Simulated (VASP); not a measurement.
# Bi2Te3 (R-3m) in VASP: single point with PBE

Aim: the single point of Bi2Te3 with PBE.

All numbers are computed with VASP 6.6.1; they aren't measurements. Logs are shortened: lines on timing, memory, paths and dates and some standing lists are left out, and cuts for length are marked.

## (1) The cell of the first run

Symmetry: R-3m, No. 166, trigonal system. The conventional cell has a = 4.449 Å, b = 4.449 Å, c = 31.986 Å, α = 90.00°, β = 90.00°, γ = 120.00°. Within 4.1 Å of Bi (site symmetry 3m) lie 6 Te at 3.15 to 3.34 Å. Te (site symmetry 3m) has 3 Bi at 3.15 Å and 3 Te at 3.76 Å within 4.1 Å. Te (site symmetry -3m) has 6 Bi at 3.34 Å and 6 Te at 4.45 Å within 4.5 Å.

## (2) Single point, PBE

INCAR

```
PREC     = Accurate       # precision mode
ENCUT    = 520            # plane-wave cutoff, eV
EDIFF    = 1E-6           # SCF threshold, eV
ISMEAR   = -1             # smearing method
SIGMA    = 0.02           # smearing width, eV
LREAL    = Auto         
LASPH    = T              # aspherical terms in the spheres
NELM     = 60             # most SCF steps
ALGO     = Normal         # electronic algorithm
ISIF     = 2              # what is computed and relaxed
LWAVE    = F              # write WAVECAR
LCHARG   = F              # write CHGCAR
GGA      = PE             # functional
NBANDS   = 85             # bands
```

KPOINTS

```
Automatic mesh
0
Gamma
  2 4 4
```

POSCAR

```
Bi2Te3
1.0
   -2.2244655257      1.2842957700     10.6621306711
    6.6733965771     -3.8528873102      0.0000000000
    6.6733965771      3.8528873102      0.0000000000
Bi Te
6 9
Direct
    0.8000000000      0.6000000000      0.0000000000
    0.8000000000      0.9333333333      0.3333333333
    0.8000000000      0.2666666667      0.6666666667
    0.2000000000      0.4000000000      0.0000000000
    0.2000000000      0.7333333333      0.3333333333
    0.2000000000      0.0666666667      0.6666666667
    0.3715000000      0.7905000000      0.0000000000
    0.3715000000      0.1238333333      0.3333333333
    0.3715000000      0.4571666667      0.6666666667
    0.6285000000      0.2095000000      0.0000000000
    0.6285000000      0.5428333333      0.3333333333
    0.6285000000      0.8761666667      0.6666666667
    0.0000000000      0.0000000000      0.0000000000
    0.0000000000      0.3333333333      0.3333333333
    0.0000000000      0.6666666667      0.6666666667
```

Potentials or basis: VASP PAW PBE potentials, release 64 (Bi_d, Te).

Launch:

```sh
$ cat potpaw_PBE.64/Bi_d/POTCAR potpaw_PBE.64/Te/POTCAR > POTCAR
$ mpirun -np 1 vasp_std > vasp.out
```

OUTCAR:

```text
PREC = Accurate
   ENCUT = 520
   EDIFF = 1E-6
   ISMEAR = -1
   LREAL = Auto
   LASPH = T
   NELM = 60
   ISIF = 2
   GGA = PE

 ion  position               nearest neighbor table
   1  0.800  0.600  0.000-  11 3.15  12 3.15  10 3.15  15 3.34  14 3.34  13 3.34
   2  0.800  0.933  0.333-  10 3.15  11 3.15  12 3.15  13 3.34  15 3.34  14 3.34
   3  0.800  0.267  0.667-  10 3.15  11 3.15  12 3.15  13 3.34  15 3.34  14 3.34
   4  0.200  0.400  0.000-   9 3.15   8 3.15   7 3.15  14 3.34  15 3.34  13 3.34
   5  0.200  0.733  0.333-   7 3.15   9 3.15   8 3.15  13 3.34  14 3.34  15 3.34
   6  0.200  0.067  0.667-   7 3.15   9 3.15   8 3.15  13 3.34  14 3.34  15 3.34
   7  0.371  0.791  0.000-   5 3.15   6 3.15   4 3.15
   8  0.371  0.124  0.333-   4 3.15   5 3.15   6 3.15
   9  0.371  0.457  0.667-   4 3.15   5 3.15   6 3.15
  10  0.629  0.209  0.000-   3 3.15   2 3.15   1 3.15
  11  0.629  0.543  0.333-   1 3.15   3 3.15   2 3.15
  12  0.629  0.876  0.667-   1 3.15   3 3.15   2 3.15
  13  0.000  0.000  0.000-   2 3.34   6 3.34   5 3.34   3 3.34   1 3.34   4 3.34
  14  0.000  0.333  0.333-   4 3.34   1 3.34   6 3.34   2 3.34   5 3.34   3 3.34
  15  0.000  0.667  0.667-   1 3.34   2 3.34   4 3.34   6 3.34   3 3.34   5 3.34

  LATTYP: Found a base centered monoclinic cell.
 ALAT       =     7.7057746204
 B/A-ratio  =     1.7320508076
 C/A-ratio  =     1.4232396933
 COS(beta)  =    -0.2342074458

  Lattice vectors:

 A1 = (   0.0000000000,  -7.7057746204,   0.0000000000)
 A2 = (   6.6733965771,   3.8528873102,   0.0000000000)
 A3 = (  -2.2244655257,   1.2842957700,  10.6621306711)

Analysis of symmetry for initial positions (statically):
=====================================================================
 Subroutine PRICEL returns following result:

  LATTYP: Found a trigonal (rhomboedric) cell.
 ALAT       =    10.9671643077
 COS(alpha) =     0.9177203085

  Lattice vectors:

 A1 = (   2.2244655266,   1.2842957700,  10.6621306711)
 A2 = (  -2.2244655257,   1.2842957700,  10.6621306711)
 A3 = (   0.0000000018,  -2.5685915402,  10.6621306711)

   3 primitive cells build up your supercell.

 Routine SETGRP: Setting up the symmetry group for a
 base centered monoclinic supercell.

 Subroutine GETGRP returns: Found  4 space group operations
 (whereof  4 operations were pure point group operations)
 out of a pool of  4 trial point group operations.

The static configuration has the point symmetry C_2h.

Analysis of symmetry for dynamics (positions and initial velocities):
=====================================================================
 Subroutine PRICEL returns following result:

  LATTYP: Found a trigonal (rhomboedric) cell.
 ALAT       =    10.9671643077
 COS(alpha) =     0.9177203085

  Lattice vectors:

 A1 = (   2.2244655266,   1.2842957700,  10.6621306711)
 A2 = (  -2.2244655257,   1.2842957700,  10.6621306711)
 A3 = (   0.0000000018,  -2.5685915402,  10.6621306711)

   3 primitive cells build up your supercell.

 Routine SETGRP: Setting up the symmetry group for a
 base centered monoclinic supercell.

 Subroutine GETGRP returns: Found  4 space group operations
 (whereof  4 operations were pure point group operations)
 out of a pool of  4 trial point group operations.

The dynamic configuration has the point symmetry C_2h.

 Subroutine INISYM returns: Found  4 space group operations
 (whereof  4 operations are pure point group operations),
 and found     3 'primitive' translations

----------------------------------------------------------------------------------------

                                     Primitive cell

  volume of cell :     182.7620

  direct lattice vectors                    reciprocal lattice vectors
     2.224465527  1.284295770 10.662130671     0.224773095  0.129772807  0.031263295
    -2.224465526  1.284295770 10.662130671    -0.224773095  0.129772807  0.031263295
     0.000000002 -2.568591540 10.662130671     0.000000000 -0.259545613  0.031263295

  length of vectors
    10.967164308 10.967164307 10.967164308     0.261421726  0.261421726  0.261421726

  position of ions in fractional coordinates (direct lattice)
     0.600000000  0.600000000  0.600000000
     0.400000000  0.400000000  0.400000000
     0.790500000  0.790500000  0.790500000
     0.209500000  0.209500000  0.209500000
     1.000000000  0.000000000  0.000000000

  ion indices of the primitive-cell ions
   primitive index   ion index
                 1           1
                 2           4
                 3           7
                 4          11
                 5          15

----------------------------------------------------------------------------------------

 KPOINTS: Automatic mesh

Automatic generation of k-mesh.
 Grid dimensions read from file:
 generate k-points for:    2    4    4

 Generating k-lattice:

  Cartesian coordinates                     Fractional coordinates (reciprocal lattice)
     0.000000000  0.000000000  0.046894942     0.500000000  0.000000000  0.000000000
     0.018731091 -0.032443202  0.007815824    -0.000000000  0.250000000 -0.000000000
     0.018731091  0.032443202  0.000000000     0.000000000 -0.000000000  0.250000000

  Length of vectors
     0.046894942  0.038268815  0.037462182

  Shift w.r.t. Gamma in fractional coordinates (k-lattice)
     0.000000000  0.000000000  0.000000000

 Subroutine IBZKPT returns following result:
 ===========================================

 Found     14 irreducible k-points:

 Following reciprocal coordinates:
            Coordinates               Weight
  0.000000  0.000000  0.000000      1.000000
  0.500000  0.000000  0.000000      1.000000
  0.000000  0.250000 -0.000000      4.000000
  0.500000  0.250000 -0.000000      4.000000
  0.000000  0.500000 -0.000000      2.000000
  0.500000  0.500000 -0.000000      2.000000
  0.000000 -0.000000  0.250000      2.000000
  0.500000 -0.000000  0.250000      2.000000
  0.000000  0.500000  0.250000      2.000000
  0.500000  0.500000  0.250000      2.000000
 -0.000000 -0.250000  0.250000      4.000000
  0.500000 -0.250000  0.250000      4.000000
  0.000000 -0.000000  0.500000      1.000000
  0.500000 -0.000000  0.500000      1.000000
   k-points           NKPTS =     14   k-points in BZ     NKDIM =     14   number of bands    NBANDS=     85
   number of dos      NEDOS =    301   number of ions     NIONS =     15
   total plane-waves  NPLWV = 302400
   dimension x,y,z NGX =    84 NGY =   60 NGZ =   60
   dimension x,y,z NGXF=   168 NGYF=  120 NGZF=  120
   ions per type =               6   9
   NGX,Y,Z   is equivalent  to a cutoff of  12.73, 12.94, 12.94 a.u.
   NGXF,Y,Z  is equivalent  to a cutoff of  25.47, 25.89, 25.89 a.u.
 SYSTEM =  unknown system
   PREC   = accura    normal or accurate (medium, high low for compatibility)
   ISTART =      0    job   : 0-new  1-cont  2-samecut
   ICHARG =      2    charge: 1-file 2-atom 10-const
   ISPIN  =      1    spin polarized calculation?
   LNONCOLLINEAR =      F non collinear calculations
   LSORBIT =      F    spin-orbit coupling
   LASPH  =      T    aspherical Exc in radial PAW
   ENCUT  =  520.0 eV  38.22 Ry    6.18 a.u.  20.39 14.33 14.33*2*pi/ulx,y,z
   NELM   =     60;   NELMIN=  2; NELMDL= -5     # of ELM steps
   EDIFF  = 0.1E-05   stopping-criterion for ELM
   LREAL  =      T    real-space projection
   EDIFFG = 0.1E-04   stopping-criterion for IOM
   NSW    =      0    number of steps for IOM
   IBRION =     -1    ionic relax: 0-MD 1-quasi-New 2-CG
   NFREE  =      0    steps in history (QN), initial steepest desc. (CG)
   ISIF   =      2    stress and relaxation
   ISYM   =      2    0-nonsym 1-usesym 2-fastsym
   POTIM  = 0.5000    time-step for ionic-motion
   TEBEG  =    0.0;   TEEND  =   0.0 temperature during run
   PSTRESS=    0.0 pullay stress
   NELECT =     144.0000    total number of electrons
   NUPDOWN=      -1.0000    fix difference up-down
   EMIN   =  10.00;   EMAX   =-10.00  energy-range for DOS
   EFERMI =   0.00;   METHOD = LEGACY
   ISMEAR =    -1;   SIGMA  =   0.02  broadening in eV -4-tet -1-fermi 0-gaus
   EFERMI_NEDOS =   21; number of points for ismear=-14 and -15
   IALGO  =     38    algorithm
   IMIX   =      4    mixing-type and parameters
     AMIX     =   0.40;   BMIX     =  1.00
     AMIX_MAG =   1.60;   BMIX_MAG =  1.00
  volume/ion in A,a.u.               =      36.55       246.67
  Fermi-wavevector in a.u.,A,eV,Ry     =   1.048399  1.981187 14.954713  1.099140
  Thomas-Fermi vector in A             =   2.183319
   LORBIT       =      0    0 simple, 1 ext, 2 COOP (PROOUT), +10 PAW based schemes
   GGA     = PE    functional components
   LHFCALC =     F    Hartree Fock is set to
   AEXX    =    0.0000 exact exchange contribution
   IVDW    =     0    specifies the selected vdW correction
   LEPSILON=     F    determine dielectric tensor
   LRPA    =     F    only Hartree local field effects (RPA)
 non-spin polarized calculation
  energy-cutoff  :      520.00
  volume of cell :      548.29
 maximum number of plane-waves:     14807
 NGX is ok and might be reduce to    84
   NGX = 41   NGY = 29   NGZ = 29

 number of electron     143.9999984 magnetization

 Free energy of the ion-electron system (eV)
  ---------------------------------------------------
  ext. energy  EPLUGINS =         0.00000000
  ---------------------------------------------------
  free energy    TOTEN  =       -54.94919911 eV

  energy without entropy =      -54.94919821  energy(sigma->0) =      -54.94919866

 E-fermi :   5.4906     XC(G=0):  -8.9955

 val. band max:        5.2833041950   @ k =   0.0000   0.0000   0.0000
 cond. band min:       5.6979820350   @ k =   0.0000   0.0000   0.0000
 fundamental gap:      0.4146778400
 Fermi energy:         5.4906413436

 k-point     1 :       0.0000    0.0000    0.0000
  band No.  band energies     occupation
      1     -17.8672      2.00000
      2     -17.8672      2.00000
      3     -17.8667      2.00000
      4     -17.8667      2.00000
      5     -17.8661      2.00000
      6     -17.8661      2.00000
[... 76 lines left out ...]
     83       7.3000      0.00000
     84       7.3253      0.00000

 k-point     2 :       0.5000    0.0000    0.0000
  band No.  band energies     occupation
      1     -17.8672      2.00000
      2     -17.8672      2.00000
      3     -17.8667      2.00000
      4     -17.8667      2.00000
      5     -17.8661      2.00000
      6     -17.8661      2.00000
[... 1033 lines left out ...]
     83       7.8304      0.00000
     84       7.9162      0.00000

 k-point    14 :       0.5000   -0.0000    0.5000
  band No.  band energies     occupation
      1     -17.8720      2.00000
      2     -17.8707      2.00000
      3     -17.8685      2.00000
      4     -17.8685      2.00000
      5     -17.8678      2.00000
      6     -17.8678      2.00000
[... 76 lines left out ...]
     83       7.6432      0.00000
     84       8.0528      0.00000
 [bands above 84 left out]

------------------------ aborting loop because EDIFF is reached ----------------------------------------

  FORCE on cell =-STRESS in cart. coord.  units (eV):
  Direction    XX          YY          ZZ          XY          YZ          ZX
  --------------------------------------------------------------------------------------
  -------------------------------------------------------------------------------------
  Total       -4.3245745     -4.3411774     -9.4357732     -0.0143785     -0.0399859      0.0692576
  in kB      -12.6370799    -12.6855962    -27.5727980     -0.0420163     -0.1168450      0.2023816
  external PRESSURE =     -17.6318247 kB  Pullay stress =       0.0000000 kB

 VOLUME and BASIS-vectors are now :
 -----------------------------------------------------------------------------
  energy-cutoff  :      520.00
  volume of cell :      548.29
      direct lattice vectors                 reciprocal lattice vectors
    -2.224465526  1.284295770 10.662130671     0.000000000  0.000000000  0.093789884
     6.673396577 -3.852887310  0.000000000     0.074924365 -0.129772807  0.031263295
     6.673396577  3.852887310  0.000000000     0.074924365  0.129772807  0.000000000

 POSITION                                       TOTAL-FORCE (eV/Angst)
 -----------------------------------------------------------------------------------
      2.22447     -1.28430      8.52970        -0.004093      0.002363     -0.234025
      6.67340     -1.28430      8.52970        -0.004093      0.002363     -0.234025
      4.44893      2.56859      8.52970        -0.004093      0.002363     -0.234025
      2.22447     -1.28430      2.13243         0.004093     -0.002363      0.234025
      6.67340     -1.28430      2.13243         0.004093     -0.002363      0.234025
      4.44893      2.56859      2.13243         0.004093     -0.002363      0.234025
      4.44893     -2.56859      3.96098        -0.003633      0.002098     -0.564453
      2.22447      1.28430      3.96098        -0.003633      0.002098     -0.564453
      6.67340      1.28430      3.96098        -0.003633      0.002098     -0.564453
     -0.00000     -0.00000      6.70115         0.003633     -0.002098      0.564453
      4.44893     -0.00000      6.70115         0.003633     -0.002098      0.564453
      8.89786     -0.00000      6.70115         0.003633     -0.002098      0.564453
      0.00000      0.00000      0.00000        -0.000000      0.000000      0.000000
      4.44893      0.00000      0.00000        -0.000000      0.000000      0.000000
      8.89786      0.00000      0.00000        -0.000000      0.000000      0.000000
 -----------------------------------------------------------------------------------
    total drift:                                0.000000     -0.000000      0.000000

  FREE ENERGIE OF THE ION-ELECTRON SYSTEM (eV)
  ---------------------------------------------------
  free  energy   TOTEN  =       -54.9491991079 eV

  energy  without entropy=      -54.9491982139  energy(sigma->0) =      -54.94919866
```

Run time: 17 min. Hardware: 1 thread of Intel Xeon Platinum 8259CL at 2.50GHz (Skylake/Cascade Lake), shared host; peak memory 0.84 GiB.

What came out:

* Free energy: -54.9492 eV
* Pressure: -1.8 GPa
* Largest force: 0.564 eV/Å
* Band gap on the k mesh: 0.41 eV

Forces on the atoms (eV/Å):
```
Bi  -0.004  0.002 -0.234
Bi  -0.004  0.002 -0.234
Bi  -0.004  0.002 -0.234
Bi   0.004 -0.002  0.234
Bi   0.004 -0.002  0.234
Bi   0.004 -0.002  0.234
Te  -0.004  0.002 -0.564
Te  -0.004  0.002 -0.564
Te  -0.004  0.002 -0.564
Te   0.004 -0.002  0.564
Te   0.004 -0.002  0.564
Te   0.004 -0.002  0.564
Te   0.000  0.000  0.000
Te   0.000  0.000  0.000
Te   0.000  0.000  0.000
```

Levels at points of the mesh, in eV from the valence-band top:
| k point | band 69 | band 70 | band 71 | band 72 | band 73 | band 74 | band 75 | band 76 |
| --- | --- | --- | --- | --- | --- | --- | --- | --- |
| (0.00, 0.00, 0.00) | -0.67 | -0.64 | -0.64 | 0.00 | 0.41 | 0.82 | 0.82 | 0.97 |
| (0.50, 0.00, 0.00) | -0.86 | -0.86 | -0.86 | -0.47 | 0.95 | 1.13 | 1.13 | 1.20 |
| (0.00, 0.50, 0.00) | -0.63 | -0.50 | -0.50 | -0.50 | 0.61 | 1.00 | 1.00 | 1.11 |
| (0.50, 0.50, 0.00) | -0.89 | -0.89 | -0.80 | -0.80 | 0.76 | 1.36 | 1.36 | 1.40 |
| (0.00, 0.00, 0.50) | -0.74 | -0.74 | -0.36 | -0.36 | 0.76 | 0.90 | 0.90 | 1.21 |
| (0.50, 0.00, 0.50) | -1.06 | -1.06 | -0.77 | -0.50 | 0.61 | 1.11 | 1.56 | 1.56 |

Caveat: spin-orbit coupling is left out, which moves the levels of the heavy elements. A k mesh can miss the band edges.
